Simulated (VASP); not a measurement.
# Gap of HfO2, level by level, part 4 of 6

How does the gap of HfO2 depend on the functional? The start is a cell from a database of measured crystal structures.

VASP 6.6.1, plane waves and PAW; the level of theory is named at each step.

Still holding for the runs below: Spin-orbit coupling is off here; with elements this heavy it splits and shifts levels by tenths of an eV or more.

So far, least gap on mesh and path (eV): step 2 (bands, level LDA, k 3×3×3) 3.93; step 3 (bands, level PBEsol, k 3×3×3) 4.01; step 4 (bands, level PBE, k 3×3×3) 4.11; step 5 (bands, level r2SCAN, k 3×3×3) 4.62; step 6 (bands, level TB-mBJ, k 3×3×3) 5.74.

### 7. Bands with AM05, k 3×3×3

This step: AM05; plane waves and PAW (Hf_pv, O) (VASP 6.6.1).

AM05 is built from the electron gas and the surface model, and does well on lattice constants.

File INCAR:

```
SYSTEM = HfO2
PREC = Accurate
ENCUT = 520
EDIFF = 1E-06
NELM = 100
ISMEAR = 0
SIGMA = 0.02
LREAL = .FALSE.
ALGO = Normal
GGA = AM
NBANDS = 72
LASPH = .TRUE.
LORBIT = 11
LWAVE = .FALSE.
LCHARG = .FALSE.
KPAR = 2
NCORE = 4
```

File POSCAR:

```
HfO2
1.0
    5.1180000000      0.0000000000      0.0000000000
    0.0000000000      5.1857000000      0.0000000000
   -0.8586630598      0.0000000000      5.2138671406
Hf O
4 8
Direct
    0.2755000000      0.0397000000      0.2080000000
    0.7245000000      0.5397000000      0.2920000000
    0.7245000000      0.9603000000      0.7920000000
    0.2755000000      0.4603000000      0.7080000000
    0.4487000000      0.7581000000      0.4801000000
    0.5513000000      0.2581000000      0.0199000000
    0.5513000000      0.2419000000      0.5199000000
    0.4487000000      0.7419000000      0.9801000000
    0.0742000000      0.3316000000      0.3467000000
    0.9258000000      0.8316000000      0.1533000000
    0.9258000000      0.6684000000      0.6533000000
    0.0742000000      0.1684000000      0.8467000000
```

File KPOINTS:

```
Automatic mesh
0
Gamma
3 3 3
0 0 0
```

File KPOINTS_OPT:

```
Line mode
12
Line-mode
Reciprocal
  0.00000000   0.00000000   0.00000000 GAMMA
  0.00000000   0.00000000   0.50000000 Y

  0.00000000   0.00000000   0.50000000 Y
 -0.43273102   0.00000000   0.57260065 H

 -0.43273102   0.00000000   0.57260065 H
 -0.50000000   0.00000000   0.50000000 C

 -0.50000000   0.00000000   0.50000000 C
 -0.50000000   0.50000000   0.50000000 E

 -0.50000000   0.50000000   0.50000000 E
 -0.56726898   0.50000000   0.42739935 M1

 -0.56726898   0.50000000   0.42739935 M1
 -0.50000000   0.50000000   0.00000000 A

 -0.50000000   0.50000000   0.00000000 A
 -0.50000000   0.00000000   0.00000000 X

 -0.50000000   0.00000000   0.00000000 X
 -0.56726898   0.00000000   0.42739935 H1

 -0.43273102   0.50000000   0.57260065 M
  0.00000000   0.50000000   0.50000000 D

  0.00000000   0.50000000   0.50000000 D
  0.00000000   0.50000000   0.00000000 Z

  0.00000000   0.00000000   0.50000000 Y
  0.00000000   0.50000000   0.50000000 D
```

PAW data sets: Hf_pv and O (PBE family, release 64).

On the command line:

```console
$ mpirun -np 8 vasp_std
```

Output:

```text
[... set-up lines as in an earlier step ...]
 entering main loop
       N       E                     dE             d eps       ncg     rms          rms(c)
DAV:   1     0.518729713123E+03    0.51873E+03   -0.47965E+04  1440   0.122E+03
DAV:   2    -0.109363063780E+03   -0.62809E+03   -0.59731E+03  1680   0.343E+02
DAV:   3    -0.143548061647E+03   -0.34185E+02   -0.33926E+02  1736   0.701E+01
DAV:   4    -0.143885265587E+03   -0.33720E+00   -0.33693E+00  1704   0.737E+00
[...]
DAV:  14    -0.124588509474E+03   -0.50369E-05   -0.66039E-06  1520   0.112E-02    0.451E-03
DAV:  15    -0.124588510555E+03   -0.10812E-05   -0.91228E-07  1344   0.414E-03    0.270E-02
DAV:  16    -0.124588510446E+03    0.10907E-06   -0.33316E-07  1104   0.238E-03
   1 F= -.12458851E+03 E0= -.12458851E+03  d E =-.185461E-40
 Start KPOINTS_OPT (optional k-point list driver)
k-point batch [1-10\132]
       N       E                     dE             ncg
DAV:   1    -0.205974801528E+04   -0.81884E+04     1440
DAV:   2    -0.787812110128E+04   -0.58184E+04     1664
DAV:   3    -0.822171158288E+04   -0.34359E+03     1760
DAV:   4    -0.822622853267E+04   -0.45169E+01     1720
DAV:   5    -0.822632410255E+04   -0.95570E-01     1864
DAV:   6    -0.822632698949E+04   -0.28869E-02     1776
DAV:   7    -0.822632709836E+04   -0.10887E-03     1888
DAV:   8    -0.822632710366E+04   -0.53075E-05     1416
DAV:   9    -0.822632710395E+04   -0.28989E-06     1136
[...]
k-point batch [131-132\132]
       N       E                     dE             ncg
DAV:   1     0.149869799271E+05   -0.46252E+04      288
DAV:   2     0.138076671080E+05   -0.11793E+04      320
DAV:   3     0.137391180319E+05   -0.68549E+02      352
DAV:   4     0.137382099968E+05   -0.90804E+00      344
DAV:   5     0.137381917833E+05   -0.18213E-01      384
DAV:   6     0.137381913761E+05   -0.40721E-03      352
DAV:   7     0.137381913654E+05   -0.10730E-04      384
DAV:   8     0.137381913652E+05   -0.17532E-06      288
```

Elapsed: 2.3 min, on 8 MPI ranks of Intel Xeon Platinum 8259CL at 2.50GHz (Skylake/Cascade Lake), shared host; peak memory 1.6 GiB.

From OUTCAR (step 7):

```text
  Total       -3.9133092     -4.4992924     -3.3948542      0.0000000      0.0000000     -0.2297980
  in kB      -45.3092752    -52.0939359    -39.3064729      0.0000000      0.0000000     -2.6606594
  external PRESSURE =     -45.5698947 kB  Pullay stress =       0.0000000 kB

 POSITION                                       TOTAL-FORCE (eV/Angst)
 -----------------------------------------------------------------------------------
      1.23141      0.20587      1.08448         0.140474      0.100554     -0.024509
      3.45726      2.79872      1.52245        -0.140474      0.100554      0.024509
      3.02793      4.97983      4.12938        -0.140474     -0.100554      0.024509
      0.80208      2.38698      3.69142         0.140474     -0.100554     -0.024509
      1.88420      3.93128      2.50318        -0.014227     -0.033522     -0.087413
      2.80447      1.33843      0.10376         0.014227     -0.033522      0.087413
      2.37513      1.25442      2.71069         0.014227      0.033522      0.087413
      1.45487      3.84727      5.11011        -0.014227      0.033522     -0.087413
      0.08206      1.71958      1.80765        -0.375224      0.192052     -0.038131
      4.60661      4.31243      0.79929         0.375224      0.192052      0.038131
      4.17728      3.46612      3.40622         0.375224     -0.192052      0.038131
     -0.34727      0.87327      4.41458        -0.375224     -0.192052     -0.038131
 -----------------------------------------------------------------------------------
    total drift:                                0.000000     -0.000000      0.000000

  FREE ENERGIE OF THE ION-ELECTRON SYSTEM (eV)
  ---------------------------------------------------
  free  energy   TOTEN  =      -124.5885104460 eV

  energy  without entropy=     -124.5885104460  energy(sigma->0) =     -124.58851045

[... 2 parts as in an earlier step ...]

[... 1 further part left out ...]
[key lines of the parts left out:]
E-fermi :   3.1660
```

The electronic bands at the labelled points (eV, zero at the valence-band top; v1 is the highest filled band, c1 the lowest empty one):

```tsv
point	v4	v3	v2	v1	c1	c2	c3	c4
Γ	-0.54	-0.52	-0.17	0.00	4.48	5.02	5.23	5.43
0.55 of the way	-0.75	-0.61	-0.38	-0.26	4.59	4.90	5.03	5.44
Y	-0.81	-0.81	-0.49	-0.49	4.74	4.74	5.15	5.15
0.45 of the way	-0.91	-0.77	-0.52	-0.37	4.47	4.71	5.12	5.30
H	-1.06	-0.75	-0.64	-0.35	4.27	4.47	5.39	5.51
0.45 of the way	-1.04	-0.85	-0.59	-0.42	4.31	4.42	5.44	5.52
C	-0.97	-0.97	-0.50	-0.50	4.36	4.36	5.49	5.49
0.45 of the way	-0.85	-0.85	-0.61	-0.61	4.38	4.38	5.39	5.39
E	-1.04	-1.04	-0.74	-0.74	4.54	4.54	5.23	5.23
0.45 of the way	-1.03	-1.03	-0.74	-0.74	4.54	4.54	5.24	5.24
M1	-1.03	-1.03	-0.71	-0.71	4.56	4.56	5.26	5.26
0.45 of the way	-1.05	-1.05	-0.69	-0.69	4.67	4.67	5.24	5.24
A	-0.89	-0.89	-0.58	-0.58	4.77	4.77	5.21	5.21
0.45 of the way	-0.95	-0.65	-0.64	-0.38	4.41	4.70	5.20	5.43
X	-0.69	-0.57	-0.49	-0.09	4.04	5.09	5.17	5.22
0.45 of the way	-0.84	-0.84	-0.52	-0.05	4.10	4.84	5.19	5.41
H1	-1.06	-0.75	-0.64	-0.35	4.27	4.47	5.39	5.51
jump to M	-1.03	-1.03	-0.71	-0.71	4.56	4.56	5.26	5.26
0.45 of the way	-0.95	-0.95	-0.64	-0.64	4.64	4.64	5.34	5.34
D	-0.91	-0.91	-0.63	-0.63	4.91	4.91	5.07	5.07
0.45 of the way	-0.79	-0.79	-0.54	-0.54	4.99	4.99	5.22	5.22
Z	-0.80	-0.80	-0.42	-0.42	5.03	5.03	5.52	5.52
jump to Y	-0.81	-0.81	-0.49	-0.49	4.74	4.74	5.15	5.15
0.45 of the way	-0.79	-0.79	-0.59	-0.59	4.79	4.79	5.24	5.24
D	-0.91	-0.91	-0.63	-0.63	4.91	4.91	5.07	5.07
```

Of the projections kept (Hf, O), the largest for each band there; the rest of the weight can lie on other orbitals:

```tsv
point	v4	v3	v2	v1	c1	c2	c3	c4
Γ	O 0.92	O 0.88	O 0.92	O 1.00	Hf 0.95	Hf 0.98	Hf 0.85	Hf 0.90
Y	O 0.84	O 0.84	O 0.93	O 0.93	Hf 0.84	Hf 0.84	Hf 0.94	Hf 0.94
H	O 0.85	O 0.94	O 0.86	O 0.93	Hf 0.88	Hf 0.88	Hf 0.85	Hf 0.85
C	O 0.88	O 0.88	O 0.91	O 0.91	Hf 0.88	Hf 0.88	Hf 0.83	Hf 0.83
E	O 0.83	O 0.83	O 0.86	O 0.86	Hf 0.85	Hf 0.85	Hf 0.91	Hf 0.91
M1	O 0.83	O 0.83	O 0.87	O 0.87	Hf 0.85	Hf 0.85	Hf 0.91	Hf 0.91
```

The gap is 4.04 eV, indirect, from Γ to X. Against LDA that is +0.11 eV; the cost is about the same.

### 8. Bands with BLYP, k 3×3×3

This step: BLYP; plane waves and PAW (Hf_pv, O) (VASP 6.6.1).

BLYP comes from molecular chemistry and underbinds dense solids.

INCAR: that of step 7 with these lines changed.

```diff
@@ -9,3 +9,7 @@
 ALGO = Normal
-GGA = AM
+GGA = B5
+ALDAX = 1
+AGGAX = 1
+AGGAC = 1
+ALDAC = 0
 NBANDS = 72
```

POSCAR is that of step 7.

KPOINTS is that of step 7.

KPOINTS_OPT is that of step 7.

On the command line:

```console
$ mpirun -np 8 vasp_std
```

Output:

```text
[banner, memory and clock lines left out]
running    8 mpi-ranks, on    1 nodes
[...]
[... a notice as in an earlier step ...]

 LDA part: xc-table for (Slater(with rela. corr.)+VWN5), standard interpolation
 POSCAR, INCAR and KPOINTS ok, starting setup
[...]
entering main loop
       N       E                     dE             d eps       ncg     rms          rms(c)
DAV:   1     0.531356224325E+03    0.53136E+03   -0.48247E+04  1440   0.123E+03
DAV:   2    -0.107370140981E+03   -0.63873E+03   -0.60873E+03  1680   0.345E+02
DAV:   3    -0.141905578159E+03   -0.34535E+02   -0.34288E+02  1728   0.710E+01
DAV:   4    -0.142251133063E+03   -0.34555E+00   -0.34531E+00  1696   0.751E+00
[...]
DAV:  12    -0.116750882126E+03   -0.47597E-04   -0.79217E-05  1768   0.455E-02    0.747E-02
DAV:  13    -0.116750896957E+03   -0.14831E-04   -0.19049E-05  1640   0.197E-02    0.258E-02
DAV:  14    -0.116750897895E+03   -0.93828E-06   -0.23341E-06  1520   0.960E-03
   1 F= -.11675090E+03 E0= -.11675090E+03  d E =-.208030E-55
 Start KPOINTS_OPT (optional k-point list driver)
k-point batch [1-10\132]
       N       E                     dE             ncg
DAV:   1    -0.158361153322E+04   -0.77123E+04     1440
DAV:   2    -0.743240670004E+04   -0.58488E+04     1664
DAV:   3    -0.777747261631E+04   -0.34507E+03     1744
DAV:   4    -0.778218967441E+04   -0.47171E+01     1752
DAV:   5    -0.778229732207E+04   -0.10765E+00     1872
DAV:   6    -0.778230046905E+04   -0.31470E-02     1752
DAV:   7    -0.778230057913E+04   -0.11008E-03     1880
DAV:   8    -0.778230058349E+04   -0.43507E-05     1472
DAV:   9    -0.778230058369E+04   -0.20033E-06     1104
[...]
k-point batch [131-132\132]
       N       E                     dE             ncg
DAV:   1     0.150827732280E+05   -0.45294E+04      288
DAV:   2     0.138971765020E+05   -0.11856E+04      320
DAV:   3     0.138283011322E+05   -0.68875E+02      352
DAV:   4     0.138273478711E+05   -0.95326E+00      360
DAV:   5     0.138273321311E+05   -0.15740E-01      336
DAV:   6     0.138273316389E+05   -0.49220E-03      376
DAV:   7     0.138273316237E+05   -0.15209E-04      352
DAV:   8     0.138273316230E+05   -0.68428E-06      320
```

Wall time 2.3 min (8 MPI ranks); peak memory 1.6 GiB.

Parts of OUTCAR (step 8):

```text
  Total        8.3458981      7.5115741      8.9465732      0.0000000      0.0000000      0.5273212
  in kB       96.6309007     86.9708882    103.5856680      0.0000000      0.0000000      6.1054572
  external PRESSURE =      95.7291523 kB  Pullay stress =       0.0000000 kB

 POSITION                                       TOTAL-FORCE (eV/Angst)
 -----------------------------------------------------------------------------------
      1.23141      0.20587      1.08448         0.158433     -0.059041      0.078518
      3.45726      2.79872      1.52245        -0.158433     -0.059041     -0.078518
      3.02793      4.97983      4.12938        -0.158433      0.059041     -0.078518
      0.80208      2.38698      3.69142         0.158433      0.059041      0.078518
      1.88420      3.93128      2.50318        -0.183438     -0.030828     -0.076117
      2.80447      1.33843      0.10376         0.183438     -0.030828      0.076117
      2.37513      1.25442      2.71069         0.183438      0.030828      0.076117
      1.45487      3.84727      5.11011        -0.183438      0.030828     -0.076117
      0.08206      1.71958      1.80765        -0.437922      0.161729     -0.177639
      4.60661      4.31243      0.79929         0.437922      0.161729      0.177639
      4.17728      3.46612      3.40622         0.437922     -0.161729      0.177639
     -0.34727      0.87327      4.41458        -0.437922     -0.161729     -0.177639
 -----------------------------------------------------------------------------------
    total drift:                                0.000000     -0.000000      0.000000

  FREE ENERGIE OF THE ION-ELECTRON SYSTEM (eV)
  ---------------------------------------------------
  free  energy   TOTEN  =      -116.7508978949 eV

  energy  without entropy=     -116.7508978949  energy(sigma->0) =     -116.75089789

[... 2 parts as in an earlier step ...]

[... 1 further part left out ...]
[key lines of the parts left out:]
E-fermi :   3.6544
```

At this level the cell is under a pressure of 9.6 GPa, so at these settings it is away from equilibrium.

Electronic bands along the path, in eV, zero at the valence-band top; v1 is the highest filled band, c1 the lowest empty one:

```tsv
point	v4	v3	v2	v1	c1	c2	c3	c4
Γ	-0.55	-0.52	-0.17	0.00	4.57	5.10	5.28	5.51
0.55 of the way	-0.73	-0.60	-0.38	-0.25	4.66	4.97	5.11	5.50
Y	-0.80	-0.80	-0.48	-0.48	4.80	4.80	5.23	5.23
0.45 of the way	-0.90	-0.76	-0.51	-0.36	4.55	4.80	5.18	5.37
H	-1.05	-0.74	-0.63	-0.34	4.37	4.57	5.45	5.59
0.45 of the way	-1.03	-0.83	-0.58	-0.40	4.41	4.52	5.51	5.60
C	-0.95	-0.95	-0.49	-0.49	4.46	4.46	5.56	5.56
0.45 of the way	-0.83	-0.83	-0.60	-0.60	4.49	4.49	5.47	5.47
E	-1.02	-1.02	-0.72	-0.72	4.63	4.63	5.32	5.32
0.45 of the way	-1.01	-1.01	-0.72	-0.72	4.63	4.63	5.33	5.33
M1	-1.00	-1.00	-0.70	-0.70	4.65	4.65	5.35	5.35
0.45 of the way	-1.03	-1.03	-0.68	-0.68	4.76	4.76	5.32	5.32
A	-0.88	-0.88	-0.57	-0.57	4.86	4.86	5.29	5.29
0.45 of the way	-0.93	-0.64	-0.63	-0.37	4.51	4.80	5.28	5.51
X	-0.68	-0.57	-0.48	-0.09	4.16	5.17	5.25	5.32
0.45 of the way	-0.83	-0.83	-0.51	-0.05	4.21	4.93	5.27	5.48
H1	-1.05	-0.74	-0.63	-0.34	4.37	4.57	5.45	5.59
jump to M	-1.00	-1.00	-0.70	-0.70	4.65	4.65	5.35	5.35
0.45 of the way	-0.93	-0.93	-0.63	-0.63	4.73	4.73	5.41	5.41
D	-0.90	-0.90	-0.62	-0.62	5.00	5.00	5.13	5.13
0.45 of the way	-0.78	-0.78	-0.53	-0.53	5.07	5.07	5.28	5.28
Z	-0.79	-0.79	-0.42	-0.42	5.12	5.12	5.58	5.58
jump to Y	-0.80	-0.80	-0.48	-0.48	4.80	4.80	5.23	5.23
0.45 of the way	-0.78	-0.78	-0.58	-0.58	4.85	4.85	5.31	5.31
D	-0.90	-0.90	-0.62	-0.62	5.00	5.00	5.13	5.13
```

Of the projections kept (Hf, O), the largest for each band there; the rest of the weight can lie on other orbitals:

```tsv
point	v4	v3	v2	v1	c1	c2	c3	c4
Γ	O 0.92	O 0.89	O 0.92	O 1.00	Hf 0.95	Hf 0.98	Hf 0.86	Hf 0.91
Y	O 0.85	O 0.85	O 0.93	O 0.93	Hf 0.85	Hf 0.85	Hf 0.95	Hf 0.95
H	O 0.85	O 0.94	O 0.87	O 0.94	Hf 0.88	Hf 0.89	Hf 0.85	Hf 0.85
C	O 0.88	O 0.88	O 0.91	O 0.91	Hf 0.89	Hf 0.89	Hf 0.83	Hf 0.83
E	O 0.84	O 0.84	O 0.87	O 0.87	Hf 0.86	Hf 0.86	Hf 0.92	Hf 0.92
M1	O 0.84	O 0.84	O 0.88	O 0.88	Hf 0.86	Hf 0.86	Hf 0.92	Hf 0.92
```

The gap is 4.16 eV, indirect, from Γ to X. Against LDA that is +0.23 eV; the cost is about the same.

### 9. Starting orbitals for the hybrid

This step: PBE; plane waves and PAW (Hf_pv, O) (VASP 6.6.1).

A hybrid converges badly from random orbitals, so a cheap semilocal run writes a WAVECAR on the same mesh first.

File INCAR:

```
SYSTEM = HfO2
PREC = Accurate
ENCUT = 520
EDIFF = 1E-05
NELM = 100
ISMEAR = 0
SIGMA = 0.02
LREAL = .FALSE.
ALGO = Normal
GGA = PE
NBANDS = 56
LASPH = .TRUE.
LORBIT = 11
LWAVE = .TRUE.
LCHARG = .FALSE.
KPAR = 2
NCORE = 4
```

POSCAR is that of step 8.

KPOINTS is that of step 8.

On the command line:

```console
$ mpirun -np 8 vasp_std
```

Output:

```text
[... set-up lines as in an earlier step ...]
 entering main loop
       N       E                     dE             d eps       ncg     rms          rms(c)
DAV:   1     0.575163523422E+03    0.57516E+03   -0.50311E+04  1120   0.157E+03
DAV:   2    -0.108732245587E+03   -0.68390E+03   -0.66165E+03  1424   0.410E+02
DAV:   3    -0.143352243872E+03   -0.34620E+02   -0.34487E+02  1312   0.846E+01
DAV:   4    -0.143800774958E+03   -0.44853E+00   -0.44776E+00  1408   0.105E+01
DAV:   5    -0.143807648928E+03   -0.68740E-02   -0.68723E-02  1344   0.122E+00    0.108E+02
DAV:   6    -0.122310456022E+03    0.21497E+02   -0.11054E+02  1232   0.420E+01    0.901E+01
DAV:   7    -0.122073593761E+03    0.23686E+00   -0.54589E+00  1368   0.113E+01    0.539E+01
DAV:   8    -0.122069591049E+03    0.40027E-02   -0.54205E-01  1312   0.416E+00    0.123E+01
DAV:   9    -0.122027730632E+03    0.41860E-01   -0.18480E-01  1288   0.219E+00    0.426E+00
DAV:  10    -0.122026829511E+03    0.90112E-03   -0.15937E-02  1408   0.620E-01    0.450E-01
DAV:  11    -0.122026883509E+03   -0.53998E-04   -0.17490E-03  1352   0.238E-01    0.289E-01
DAV:  12    -0.122027088126E+03   -0.20462E-03   -0.48835E-04  1312   0.106E-01    0.188E-01
DAV:  13    -0.122027093612E+03   -0.54859E-05   -0.10021E-04  1368   0.443E-02    0.110E-01
DAV:  14    -0.122027097289E+03   -0.36769E-05   -0.14260E-05   968   0.209E-02
   1 F= -.12202710E+03 E0= -.12202710E+03  d E =-.217342E-12
 writing wavefunctions
```

Wall time 15 s (8 MPI ranks); peak memory 1.3 GiB; 90 s of CPU time.

Parts of OUTCAR (step 9):

```text
   k-points           NKPTS =     10   k-points in BZ     NKDIM =     10   number of bands    NBANDS=     56

   NELECT =      88.0000    total number of electrons

 E-fermi :   3.1743

 k-point     1 :       0.0000    0.0000    0.0000
  band No.  band energies     occupation
    ...
     40       2.1004      2.00000
     41       2.5391      2.00000
     42       2.5592      2.00000
     43       2.9139      2.00000
     44       3.0818      2.00000
     45       7.6243      0.00000
     46       8.1820      0.00000
     47       8.3652      0.00000
     48       8.5829      0.00000
     49       8.7562      0.00000
    ...

  Total        2.3344068      1.7126859      2.8612460      0.0000000      0.0000000      0.2255127
  in kB       27.0283477     19.8299067     33.1282241      0.0000000      0.0000000      2.6110428
  external PRESSURE =      26.6621595 kB  Pullay stress =       0.0000000 kB

 POSITION                                       TOTAL-FORCE (eV/Angst)
 -----------------------------------------------------------------------------------
      1.23141      0.20587      1.08448         0.160218      0.017806      0.030844
      3.45726      2.79872      1.52245        -0.160218      0.017806     -0.030844
      3.02793      4.97983      4.12938        -0.160218     -0.017806     -0.030844
      0.80208      2.38698      3.69142         0.160218     -0.017806      0.030844
      1.88420      3.93128      2.50318        -0.114330     -0.031828     -0.079076
      2.80447      1.33843      0.10376         0.114330     -0.031828      0.079076
      2.37513      1.25442      2.71069         0.114330      0.031828      0.079076
      1.45487      3.84727      5.11011        -0.114330      0.031828     -0.079076
      0.08206      1.71958      1.80765        -0.404138      0.180885     -0.117369
      4.60661      4.31243      0.79929         0.404138      0.180885      0.117369
      4.17728      3.46612      3.40622         0.404138     -0.180885      0.117369
     -0.34727      0.87327      4.41458        -0.404138     -0.180885     -0.117369
 -----------------------------------------------------------------------------------
    total drift:                                0.000000     -0.000000      0.000000

  FREE ENERGIE OF THE ION-ELECTRON SYSTEM (eV)
  ---------------------------------------------------
  free  energy   TOTEN  =      -122.0270972889 eV

  energy  without entropy=     -122.0270972889  energy(sigma->0) =     -122.02709729

[... 8 parts as in an earlier step ...]

[... 8 further parts left out ...]
```

The gap is read on the k-mesh alone, so it is an upper bound where the band edges lie off the mesh.

A gap read on the k-mesh alone can miss the band edges.

Numbers from this step:

- bands: 56
- free energy (TOTEN): -122.0271 eV
- Fermi energy: 3.174 eV
- pressure: 2.666 GPa
- conduction bottom at k: 0.3333, 0, 0
- least direct gap at k: 0.3333, 0, 0
- gap on the k-mesh: 4.261 eV
- least direct gap on the k-mesh: 4.327 eV

Force by atom:

```tsv
atom	x (eV/Å)	y (eV/Å)	z (eV/Å)	size
Hf1	0.160	0.018	0.031	0.164
Hf2	-0.160	0.018	-0.031	0.164
Hf3	-0.160	-0.018	-0.031	0.164
Hf4	0.160	-0.018	0.031	0.164
O5	-0.114	-0.032	-0.079	0.143
O6	0.114	-0.032	0.079	0.143
O7	0.114	0.032	0.079	0.143
O8	-0.114	0.032	-0.079	0.143
O9	-0.404	0.181	-0.117	0.458
O10	0.404	0.181	0.117	0.458
O11	0.404	-0.181	0.117	0.458
O12	-0.404	-0.181	-0.117	0.458
```

(Continued in part 5 of 6.)

[Lines on the potential files, build, host, timing and source positions are cut from VASP's logs without a mark.]

[Logs are printed without paths, hosts, clocks, repeated set-up lines and the standing remarks that a program may print on its own settings, such as how far it seeks lower states.]

[Hosts, paths, dates, database ids (printed as entryN), source tags and the programs' standing remarks are cut or masked in the printed files.]

[A measured line is paired with the nearest computed mode of its activity, which favours agreement.]

[In band tables of VASP the shares of atoms and orbitals are scaled to a sum of 1 inside the atoms' spheres.]
